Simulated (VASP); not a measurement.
Runs of VASP 6.6.1 on La3Zr. It takes space group Pm-3m (No. 221, cubic). The conventional cell has a = 5.073 Å, b = 5.073 Å, c = 5.073 Å, α = 90.00°, β = 90.00°, γ = 90.00°. La (site symmetry 4/mmm) is surrounded by 8 La at 3.59 Å and 4 Zr at 3.59 Å. Zr (site symmetry m-3m) is surrounded by 12 La at 3.59 Å. The cell comes from a database or a generator and needn't be the stable form of this composition.

```csv
task,level,potentials or basis,cell,cutoff (eV),smearing,gap on the mesh (eV),pressure (GPa)
single point,PBE,"VASP PAW PBE potentials, release 64 (La_GW, Zr_sv_GW)",as given,550,gaussian 0.1 eV,none,(a)
single point,PBE,"VASP PAW PBE potentials, release 64 (La, Zr_sv)",as given,520,fermi-dirac 0.05 eV,none,-0.2
single point,PBE+D2,"VASP PAW PBE potentials, release 64 (La, Zr_sv)",as given,520,methfessel-paxton 0.2 eV,none,-6.9
single point,PBE,"VASP PAW PBE potentials, release 64 (La, Zr_sv)","atoms moved at random, drawn with an rms of 0.05 Å",520,fermi-dirac 0.05 eV,none,-0.1
```

Alike in all rows: no spin polarisation; k mesh 5 × 5 × 5.

Fill in the values left out.

(a) -0.4.

Caveats: atom-pairwise D2, TS and ULG terms overbind metals (some runs); pairwise dispersion overbinds metals, which lowers pressure and volume (some runs).

A k mesh can miss the band edges, and the runs leave out spin-orbit coupling on La, Zr.

A gap of «none» marks a metal or a gap under the smearing width.

Wall time of the runs with 4 atoms in the input: PBE+D2 single point, 63 s; PBE single point (3 runs), 63 s to 5.4 min each. They ran on one MPI rank of Intel Xeon 6975P-C (Granite Rapids) or Intel Xeon Platinum 8488C (Sapphire Rapids). Launch command of the longest: `mpirun -np 1 vasp_std > vasp.out`. This isn't a like-for-like benchmark. The hosts were shared with other jobs.
